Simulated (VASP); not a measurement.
# GaNi (Pm-3m) in VASP: notebook, part 7 of 8

VASP 6.6.1.

## Step 97: Equation of state, PBE, collinear spin, ferromagnetic start, 12.38 Å³/atom

Contents of INCAR:

```
PREC = Accurate
ENCUT = 460
EDIFF = 1E-6
ISMEAR = 1
SIGMA = 0.05
LREAL = F
LASPH = T
NELM = 100
ALGO = Normal
ISIF = 2
LWAVE = F
LCHARG = F
ISPIN = 2
MAGMOM = 0 1
LORBIT = 11
LMAXMIX = 4
GGA = PE
ADDGRID = F
```

Contents of KPOINTS:

```
regular mesh
0
Gamma
  10 10 10
```

Contents of POSCAR:

```
GaNi
1.0
    2.9145761159      0.0000000000      0.0000000000
    0.0000000000      2.9145761159      0.0000000000
    0.0000000000      0.0000000000      2.9145761159
Ga Ni
1 1
Direct
    0.0000000000      0.0000000000      0.0000000000
    0.5000000000      0.5000000000      0.5000000000
```

Command:

```console
$ cat potpaw_PBE.64/Ga/POTCAR potpaw_PBE.64/Ni/POTCAR > POTCAR
$ mpirun -np 1 vasp_std > vasp.out
```

Wall time 32 s (1 thread of AMD EPYC 7R43 (Zen 3), shared host); peak memory 0.11 GiB.

The run converged, but some of its settings lie outside the range that counts as converged, so its numbers aren't taken as properties of the crystal.

What came out:

```
Free energy                                           : -9.1486 eV
Pressure                                              : 0.6 GPa
Band gap on the k mesh                                : none (metal or under the smearing width)
Net moment                                            : 0.00 μB per cell
Valence electrons inside the program's atomic spheres : Ga 2.53; Ni 9.35
```

## Step 98: Equation of state, PBE, collinear spin, ferromagnetic start, 11.66 Å³/atom

INCAR, as its differences from that of step 97:

```diff
@@ -4,3 +4,3 @@
 ISMEAR = 1
-SIGMA = 0.05
+SIGMA = 0.02
 LREAL = F
```

KPOINTS is that of step 97.

Contents of POSCAR:

```
GaNi
1.0
    2.8568464916      0.0000000000      0.0000000000
    0.0000000000      2.8568464916      0.0000000000
    0.0000000000      0.0000000000      2.8568464916
Ga Ni
1 1
Direct
    0.0000000000      0.0000000000      0.0000000000
    0.5000000000      0.5000000000      0.5000000000
```

Command:

```console
$ cat potpaw_PBE.64/Ga/POTCAR potpaw_PBE.64/Ni/POTCAR > POTCAR
$ mpirun -np 1 vasp_std > vasp.out
```

Run time: 28 s. Hardware: 1 thread of AMD EPYC 7R43 (Zen 3), shared host; peak memory 0.11 GiB.

These settings aren't checked as converged: the numbers below hold their error.

What came out:

```yaml
Free_energy: -9.0974 eV
Pressure: 11.4 GPa
Band_gap_on_the_k_mesh: none (metal or under the smearing width)
Net_moment: 0.00 μB per cell
Valence_electrons_inside_the_program's_atomic_spheres: Ga 2.67; Ni 9.46
```

## Step 99: Equation of state, PBE, collinear spin, ferromagnetic start, 12.38 Å³/atom

INCAR is that of step 98.

KPOINTS is that of step 98.

Contents of POSCAR:

```
GaNi
1.0
    2.9145761159      0.0000000000      0.0000000000
    0.0000000000      2.9145761159      0.0000000000
    0.0000000000      0.0000000000      2.9145761159
Ga Ni
1 1
Direct
    0.0000000000      0.0000000000      0.0000000000
    0.5000000000      0.5000000000      0.5000000000
```

Potentials or basis: VASP PAW PBE potentials, release 64 (Ga, Ni).

Command:

```console
$ cat potpaw_PBE.64/Ga/POTCAR potpaw_PBE.64/Ni/POTCAR > POTCAR
$ mpirun -np 1 vasp_std > vasp.out
```

Wall time 28 s (1 thread of AMD EPYC 7R43 (Zen 3), shared host); peak memory 0.11 GiB.

These settings aren't checked as converged: the numbers below hold their error.

Results:

```yaml
Free_energy: -9.1485 eV
Pressure: 0.5 GPa
Band_gap_on_the_k_mesh: none (metal or under the smearing width)
Net_moment: -0.03 μB per cell
Site_moments: Ga -0.01; Ni -0.03 μB
Valence_electrons_inside_the_program's_atomic_spheres: Ga 2.53; Ni 9.35
```

## Step 100: Equation of state, PBE, collinear spin, ferromagnetic start, 11.66 Å³/atom

INCAR, as its differences from that of step 99:

```diff
@@ -3,4 +3,4 @@
 EDIFF = 1E-6
-ISMEAR = 1
-SIGMA = 0.02
+ISMEAR = -5
+SIGMA = 0.15
 LREAL = F
```

KPOINTS is that of step 99.

Contents of POSCAR:

```
GaNi
1.0
    2.8568464916      0.0000000000      0.0000000000
    0.0000000000      2.8568464916      0.0000000000
    0.0000000000      0.0000000000      2.8568464916
Ga Ni
1 1
Direct
    0.0000000000      0.0000000000      0.0000000000
    0.5000000000      0.5000000000      0.5000000000
```

Command:

```console
$ cat potpaw_PBE.64/Ga/POTCAR potpaw_PBE.64/Ni/POTCAR > POTCAR
$ mpirun -np 1 vasp_std > vasp.out
```

Wall time 30 s (1 thread of AMD EPYC 7R43 (Zen 3), shared host); peak memory 0.11 GiB.

The run converged, but some of its settings lie outside the range that counts as converged, so its numbers aren't taken as properties of the crystal.

What came out:

- Free energy: -9.1070 eV
- Pressure: 11.2 GPa
- Band gap on the k mesh: none (metal or under the smearing width)
- Net moment: 0.00 μB per cell
- Valence electrons inside the program's atomic spheres: Ga 2.67; Ni 9.46

Caveat: tetrahedron occupations give inexact forces and stress in metals.

## Step 101: Equation of state, PBE, collinear spin, ferromagnetic start, 12.38 Å³/atom

INCAR is that of step 100.

KPOINTS is that of step 100.

Contents of POSCAR:

```
GaNi
1.0
    2.9145761159      0.0000000000      0.0000000000
    0.0000000000      2.9145761159      0.0000000000
    0.0000000000      0.0000000000      2.9145761159
Ga Ni
1 1
Direct
    0.0000000000      0.0000000000      0.0000000000
    0.5000000000      0.5000000000      0.5000000000
```

Command:

```console
$ cat potpaw_PBE.64/Ga/POTCAR potpaw_PBE.64/Ni/POTCAR > POTCAR
$ mpirun -np 1 vasp_std > vasp.out
```

Run time: 28 s. Hardware: 1 thread of AMD EPYC 7R43 (Zen 3), shared host; peak memory 0.11 GiB.

These settings aren't checked as converged: the numbers below hold their error.

What came out:

| Item | Value |
| --- | --- |
| Free energy | -9.1569 eV |
| Pressure | 0.3 GPa |
| Band gap on the k mesh | none (metal or under the smearing width) |
| Net moment | 0.00 μB per cell |
| Valence electrons inside the program's atomic spheres | Ga 2.53; Ni 9.35 |

Caveat: tetrahedron occupations give inexact forces and stress in metals.

## Step 102: Equation of state, PBE, collinear spin, ferromagnetic start, 11.66 Å³/atom

INCAR, as its differences from that of step 101:

```diff
@@ -3,3 +3,3 @@
 EDIFF = 1E-6
-ISMEAR = -5
+ISMEAR = 0
 SIGMA = 0.15
```

KPOINTS is that of step 101.

Contents of POSCAR:

```
GaNi
1.0
    2.8568464916      0.0000000000      0.0000000000
    0.0000000000      2.8568464916      0.0000000000
    0.0000000000      0.0000000000      2.8568464916
Ga Ni
1 1
Direct
    0.0000000000      0.0000000000      0.0000000000
    0.5000000000      0.5000000000      0.5000000000
```

Potentials or basis: VASP PAW PBE potentials, release 64 (Ga, Ni).

Command:

```console
$ cat potpaw_PBE.64/Ga/POTCAR potpaw_PBE.64/Ni/POTCAR > POTCAR
$ mpirun -np 1 vasp_std > vasp.out
```

Wall time 24 s (1 thread of AMD EPYC 7R43 (Zen 3), shared host); peak memory 0.11 GiB.

These settings aren't checked as converged: the numbers below hold their error.

Results:

| Property | Result |
| --- | --- |
| Free energy | -9.1066 eV |
| Pressure | 11.4 GPa |
| Band gap on the k mesh | none (metal or under the smearing width) |
| Net moment | 0.00 μB per cell |
| Valence electrons inside the program's atomic spheres | Ga 2.67; Ni 9.46 |

## Step 103: Equation of state, PBE, collinear spin, ferromagnetic start, 12.38 Å³/atom

INCAR is that of step 102.

KPOINTS is that of step 102.

Contents of POSCAR:

```
GaNi
1.0
    2.9145761159      0.0000000000      0.0000000000
    0.0000000000      2.9145761159      0.0000000000
    0.0000000000      0.0000000000      2.9145761159
Ga Ni
1 1
Direct
    0.0000000000      0.0000000000      0.0000000000
    0.5000000000      0.5000000000      0.5000000000
```

Command:

```console
$ cat potpaw_PBE.64/Ga/POTCAR potpaw_PBE.64/Ni/POTCAR > POTCAR
$ mpirun -np 1 vasp_std > vasp.out
```

It took 47 s on 1 thread of AMD EPYC 7R43 (Zen 3), shared host; peak memory 0.11 GiB.

These settings aren't checked as converged: the numbers below hold their error.

What came out:

| Property | Result |
| --- | --- |
| Free energy | -9.1574 eV |
| Pressure | 0.4 GPa |
| Band gap on the k mesh | none (metal or under the smearing width) |
| Net moment | 0.00 μB per cell |
| Valence electrons inside the program's atomic spheres | Ga 2.53; Ni 9.35 |

## Step 104: Equation of state, PBE, collinear spin, ferromagnetic start, 11.66 Å³/atom

INCAR, as its differences from that of step 103:

```diff
@@ -3,3 +3,3 @@
 EDIFF = 1E-6
-ISMEAR = 0
+ISMEAR = -1
 SIGMA = 0.15
```

KPOINTS is that of step 103.

Contents of POSCAR:

```
GaNi
1.0
    2.8568464916      0.0000000000      0.0000000000
    0.0000000000      2.8568464916      0.0000000000
    0.0000000000      0.0000000000      2.8568464916
Ga Ni
1 1
Direct
    0.0000000000      0.0000000000      0.0000000000
    0.5000000000      0.5000000000      0.5000000000
```

Command:

```console
$ cat potpaw_PBE.64/Ga/POTCAR potpaw_PBE.64/Ni/POTCAR > POTCAR
$ mpirun -np 1 vasp_std > vasp.out
```

It took 27 s on 1 thread of AMD EPYC 7R43 (Zen 3), shared host; peak memory 0.11 GiB.

These settings aren't checked as converged: the numbers below hold their error.

Results:

```yaml
Free_energy: -9.1353 eV
Pressure: 11.6 GPa
Band_gap_on_the_k_mesh: none (metal or under the smearing width)
Net_moment: 0.00 μB per cell
Valence_electrons_inside_the_program's_atomic_spheres: Ga 2.68; Ni 9.46
```

## Step 105: Equation of state, PBE, collinear spin, ferromagnetic start, 12.38 Å³/atom

INCAR is that of step 104.

KPOINTS is that of step 104.

Contents of POSCAR:

```
GaNi
1.0
    2.9145761159      0.0000000000      0.0000000000
    0.0000000000      2.9145761159      0.0000000000
    0.0000000000      0.0000000000      2.9145761159
Ga Ni
1 1
Direct
    0.0000000000      0.0000000000      0.0000000000
    0.5000000000      0.5000000000      0.5000000000
```

Potentials or basis: VASP PAW PBE potentials, release 64 (Ga, Ni).

Command:

```console
$ cat potpaw_PBE.64/Ga/POTCAR potpaw_PBE.64/Ni/POTCAR > POTCAR
$ mpirun -np 1 vasp_std > vasp.out
```

It took 28 s on 1 thread of AMD EPYC 7R43 (Zen 3), shared host; peak memory 0.11 GiB.

These settings aren't checked as converged: the numbers below hold their error.

What came out:

| Item | Value |
| --- | --- |
| Free energy | -9.1875 eV |
| Pressure | 0.6 GPa |
| Band gap on the k mesh | none (metal or under the smearing width) |
| Net moment | 0.00 μB per cell |
| Valence electrons inside the program's atomic spheres | Ga 2.53; Ni 9.35 |

## Step 106: Equation of state, PBE, collinear spin, ferromagnetic start, 11.66 Å³/atom

INCAR, as its differences from that of step 105:

```diff
@@ -1,5 +1,5 @@
 PREC = Accurate
-ENCUT = 460
+ENCUT = 520
 EDIFF = 1E-6
-ISMEAR = -1
+ISMEAR = 1
 SIGMA = 0.15
```

KPOINTS is that of step 105.

Contents of POSCAR:

```
GaNi
1.0
    2.8568464916      0.0000000000      0.0000000000
    0.0000000000      2.8568464916      0.0000000000
    0.0000000000      0.0000000000      2.8568464916
Ga Ni
1 1
Direct
    0.0000000000      0.0000000000      0.0000000000
    0.5000000000      0.5000000000      0.5000000000
```

Command:

```console
$ cat potpaw_PBE.64/Ga/POTCAR potpaw_PBE.64/Ni/POTCAR > POTCAR
$ mpirun -np 1 vasp_std > vasp.out
```

Wall time 46 s (1 thread of AMD EPYC 7R43 (Zen 3), shared host); peak memory 0.14 GiB.

These settings aren't checked as converged: the numbers below hold their error.

What came out:

```
Free energy                                           : -9.1001 eV
Pressure                                              : 11.4 GPa
Band gap on the k mesh                                : none (metal or under the smearing width)
Net moment                                            : 0.00 μB per cell
Valence electrons inside the program's atomic spheres : Ga 2.67; Ni 9.46
```

## Step 107: Equation of state, PBE, collinear spin, ferromagnetic start, 12.38 Å³/atom

INCAR is that of step 106.

KPOINTS is that of step 106.

Contents of POSCAR:

```
GaNi
1.0
    2.9145761159      0.0000000000      0.0000000000
    0.0000000000      2.9145761159      0.0000000000
    0.0000000000      0.0000000000      2.9145761159
Ga Ni
1 1
Direct
    0.0000000000      0.0000000000      0.0000000000
    0.5000000000      0.5000000000      0.5000000000
```

Command:

```console
$ cat potpaw_PBE.64/Ga/POTCAR potpaw_PBE.64/Ni/POTCAR > POTCAR
$ mpirun -np 1 vasp_std > vasp.out
```

It took 41 s on 1 thread of AMD EPYC 7R43 (Zen 3), shared host; peak memory 0.13 GiB.

These settings aren't checked as converged: the numbers below hold their error.

What came out:

```yaml
Free_energy: -9.1508 eV
Pressure: 0.5 GPa
Band_gap_on_the_k_mesh: none (metal or under the smearing width)
Net_moment: 0.00 μB per cell
Valence_electrons_inside_the_program's_atomic_spheres: Ga 2.53; Ni 9.35
```

## Step 108: Equation of state, PBE, collinear spin, ferromagnetic start, 11.66 Å³/atom

INCAR, as its differences from that of step 107:

```diff
@@ -1,2 +1,2 @@
-PREC = Accurate
+PREC = Low
 ENCUT = 520
```

KPOINTS is that of step 107.

Contents of POSCAR:

```
GaNi
1.0
    2.8568464916      0.0000000000      0.0000000000
    0.0000000000      2.8568464916      0.0000000000
    0.0000000000      0.0000000000      2.8568464916
Ga Ni
1 1
Direct
    0.0000000000      0.0000000000      0.0000000000
    0.5000000000      0.5000000000      0.5000000000
```

Potentials or basis: VASP PAW PBE potentials, release 64 (Ga, Ni).

Command:

```console
$ cat potpaw_PBE.64/Ga/POTCAR potpaw_PBE.64/Ni/POTCAR > POTCAR
$ mpirun -np 1 vasp_std > vasp.out
```

Run time: 20 s. Hardware: 1 thread of AMD EPYC 7R43 (Zen 3), shared host; peak memory 0.09 GiB.

These settings aren't checked as converged: the numbers below hold their error.

What came out:

```
Free energy                                           : -9.1037 eV
Pressure                                              : 11.8 GPa
Band gap on the k mesh                                : none (metal or under the smearing width)
Net moment                                            : 0.00 μB per cell
Valence electrons inside the program's atomic spheres : Ga 2.67; Ni 9.46
```

## Step 109: Equation of state, PBE, collinear spin, ferromagnetic start, 12.38 Å³/atom

INCAR is that of step 108.

KPOINTS is that of step 108.

Contents of POSCAR:

```
GaNi
1.0
    2.9145761159      0.0000000000      0.0000000000
    0.0000000000      2.9145761159      0.0000000000
    0.0000000000      0.0000000000      2.9145761159
Ga Ni
1 1
Direct
    0.0000000000      0.0000000000      0.0000000000
    0.5000000000      0.5000000000      0.5000000000
```

Command:

```console
$ cat potpaw_PBE.64/Ga/POTCAR potpaw_PBE.64/Ni/POTCAR > POTCAR
$ mpirun -np 1 vasp_std > vasp.out
```

It took 21 s on 1 thread of AMD EPYC 7R43 (Zen 3), shared host; peak memory 0.08 GiB.

The run converged, but some of its settings lie outside the range that counts as converged, so its numbers aren't taken as properties of the crystal.

What came out:

* Free energy: -9.1578 eV
* Pressure: 0.8 GPa
* Band gap on the k mesh: none (metal or under the smearing width)
* Net moment: 0.00 μB per cell
* Valence electrons inside the program's atomic spheres: Ga 2.53; Ni 9.35

## Step 110: Equation of state, PBE, collinear spin, ferromagnetic start, 11.66 Å³/atom

INCAR, as its differences from that of step 109:

```diff
@@ -1,2 +1,2 @@
-PREC = Low
+PREC = Normal
 ENCUT = 520
```

KPOINTS is that of step 109.

Contents of POSCAR:

```
GaNi
1.0
    2.8568464916      0.0000000000      0.0000000000
    0.0000000000      2.8568464916      0.0000000000
    0.0000000000      0.0000000000      2.8568464916
Ga Ni
1 1
Direct
    0.0000000000      0.0000000000      0.0000000000
    0.5000000000      0.5000000000      0.5000000000
```

Command:

```console
$ cat potpaw_PBE.64/Ga/POTCAR potpaw_PBE.64/Ni/POTCAR > POTCAR
$ mpirun -np 1 vasp_std > vasp.out
```

It took 19 s on 1 thread of AMD EPYC 7R43 (Zen 3), shared host; peak memory 0.1 GiB.

These settings aren't checked as converged: the numbers below hold their error.

Results:

```
Free energy                                           : -9.1000 eV
Pressure                                              : 11.4 GPa
Band gap on the k mesh                                : none (metal or under the smearing width)
Net moment                                            : 0.00 μB per cell
Valence electrons inside the program's atomic spheres : Ga 2.67; Ni 9.46
```

## Step 111: Equation of state, PBE, collinear spin, ferromagnetic start, 12.38 Å³/atom

INCAR is that of step 110.

KPOINTS is that of step 110.

Contents of POSCAR:

```
GaNi
1.0
    2.9145761159      0.0000000000      0.0000000000
    0.0000000000      2.9145761159      0.0000000000
    0.0000000000      0.0000000000      2.9145761159
Ga Ni
1 1
Direct
    0.0000000000      0.0000000000      0.0000000000
    0.5000000000      0.5000000000      0.5000000000
```

Potentials or basis: VASP PAW PBE potentials, release 64 (Ga, Ni).

Command:

```console
$ cat potpaw_PBE.64/Ga/POTCAR potpaw_PBE.64/Ni/POTCAR > POTCAR
$ mpirun -np 1 vasp_std > vasp.out
```

Wall time 20 s (1 thread of AMD EPYC 7R43 (Zen 3), shared host); peak memory 0.11 GiB.

These settings aren't checked as converged: the numbers below hold their error.

What came out:

| Quantity | Value |
| --- | --- |
| Free energy | -9.1508 eV |
| Pressure | 0.5 GPa |
| Band gap on the k mesh | none (metal or under the smearing width) |
| Net moment | 0.00 μB per cell |
| Valence electrons inside the program's atomic spheres | Ga 2.53; Ni 9.35 |

## Step 112: Equation of state, PBE, collinear spin, ferromagnetic start, 11.66 Å³/atom

INCAR, as its differences from that of step 111:

```diff
@@ -1,2 +1,2 @@
-PREC = Normal
+PREC = Accurate
 ENCUT = 520
@@ -5,3 +5,3 @@
 SIGMA = 0.15
-LREAL = F
+LREAL = Auto
 LASPH = T
```

KPOINTS is that of step 111.

Contents of POSCAR:

```
GaNi
1.0
    2.8568464916      0.0000000000      0.0000000000
    0.0000000000      2.8568464916      0.0000000000
    0.0000000000      0.0000000000      2.8568464916
Ga Ni
1 1
Direct
    0.0000000000      0.0000000000      0.0000000000
    0.5000000000      0.5000000000      0.5000000000
```

Command:

```console
$ cat potpaw_PBE.64/Ga/POTCAR potpaw_PBE.64/Ni/POTCAR > POTCAR
$ mpirun -np 1 vasp_std > vasp.out
```

Run time: 94 s. Hardware: 1 thread of AMD EPYC 7R43 (Zen 3), shared host; peak memory 0.13 GiB.

The run converged, but some of its settings lie outside the range that counts as converged, so its numbers aren't taken as properties of the crystal.

Results:

- Free energy: -9.1000 eV
- Pressure: 11.4 GPa
- Band gap on the k mesh: none (metal or under the smearing width)
- Net moment: 0.00 μB per cell
- Valence electrons inside the program's atomic spheres: Ga 2.67; Ni 9.46

## Step 113: Equation of state, PBE, collinear spin, ferromagnetic start, 12.38 Å³/atom

INCAR is that of step 112.

KPOINTS is that of step 112.

Contents of POSCAR:

```
GaNi
1.0
    2.9145761159      0.0000000000      0.0000000000
    0.0000000000      2.9145761159      0.0000000000
    0.0000000000      0.0000000000      2.9145761159
Ga Ni
1 1
Direct
    0.0000000000      0.0000000000      0.0000000000
    0.5000000000      0.5000000000      0.5000000000
```

Command:

```console
$ cat potpaw_PBE.64/Ga/POTCAR potpaw_PBE.64/Ni/POTCAR > POTCAR
$ mpirun -np 1 vasp_std > vasp.out
```

Run time: 86 s. Hardware: 1 thread of AMD EPYC 7R43 (Zen 3), shared host; peak memory 0.12 GiB.

The run converged, but some of its settings lie outside the range that counts as converged, so its numbers aren't taken as properties of the crystal.

Results:

| Property | Result |
| --- | --- |
| Free energy | -9.1508 eV |
| Pressure | 0.5 GPa |
| Band gap on the k mesh | none (metal or under the smearing width) |
| Net moment | 0.00 μB per cell |
| Valence electrons inside the program's atomic spheres | Ga 2.53; Ni 9.35 |

## Step 114: Equation of state, PBE, collinear spin, ferromagnetic start, 11.66 Å³/atom

INCAR, as its differences from that of step 113:

```diff
@@ -2,6 +2,6 @@
 ENCUT = 520
-EDIFF = 1E-6
+EDIFF = 1E-4
 ISMEAR = 1
 SIGMA = 0.15
-LREAL = Auto
+LREAL = F
 LASPH = T
```

KPOINTS is that of step 113.

Contents of POSCAR:

```
GaNi
1.0
    2.8568464916      0.0000000000      0.0000000000
    0.0000000000      2.8568464916      0.0000000000
    0.0000000000      0.0000000000      2.8568464916
Ga Ni
1 1
Direct
    0.0000000000      0.0000000000      0.0000000000
    0.5000000000      0.5000000000      0.5000000000
```

Potentials or basis: VASP PAW PBE potentials, release 64 (Ga, Ni).

Command:

```console
$ cat potpaw_PBE.64/Ga/POTCAR potpaw_PBE.64/Ni/POTCAR > POTCAR
$ mpirun -np 1 vasp_std > vasp.out
```

It took 36 s on 1 thread of AMD EPYC 7R43 (Zen 3), shared host; peak memory 0.13 GiB.

The run converged, but some of its settings lie outside the range that counts as converged, so its numbers aren't taken as properties of the crystal.

What came out:

| Property | Result |
| --- | --- |
| Free energy | -9.1001 eV |
| Pressure | 12.8 GPa |
| Band gap on the k mesh | none (metal or under the smearing width) |
| Net moment | -0.03 μB per cell |
| Valence electrons inside the program's atomic spheres | Ga 2.67; Ni 9.46 |

## Step 115: Equation of state, PBE, collinear spin, ferromagnetic start, 12.38 Å³/atom

INCAR is that of step 114.

KPOINTS is that of step 114.

Contents of POSCAR:

```
GaNi
1.0
    2.9145761159      0.0000000000      0.0000000000
    0.0000000000      2.9145761159      0.0000000000
    0.0000000000      0.0000000000      2.9145761159
Ga Ni
1 1
Direct
    0.0000000000      0.0000000000      0.0000000000
    0.5000000000      0.5000000000      0.5000000000
```

Command:

```console
$ cat potpaw_PBE.64/Ga/POTCAR potpaw_PBE.64/Ni/POTCAR > POTCAR
$ mpirun -np 1 vasp_std > vasp.out
```

Wall time 39 s (1 thread of AMD EPYC 7R43 (Zen 3), shared host); peak memory 0.13 GiB.

These settings aren't checked as converged: the numbers below hold their error.

Results:

* Free energy: -9.1508 eV
* Pressure: 0.6 GPa
* Band gap on the k mesh: none (metal or under the smearing width)
* Net moment: 0.01 μB per cell
* Valence electrons inside the program's atomic spheres: Ga 2.53; Ni 9.35

(Continued in part 8 of 8.)
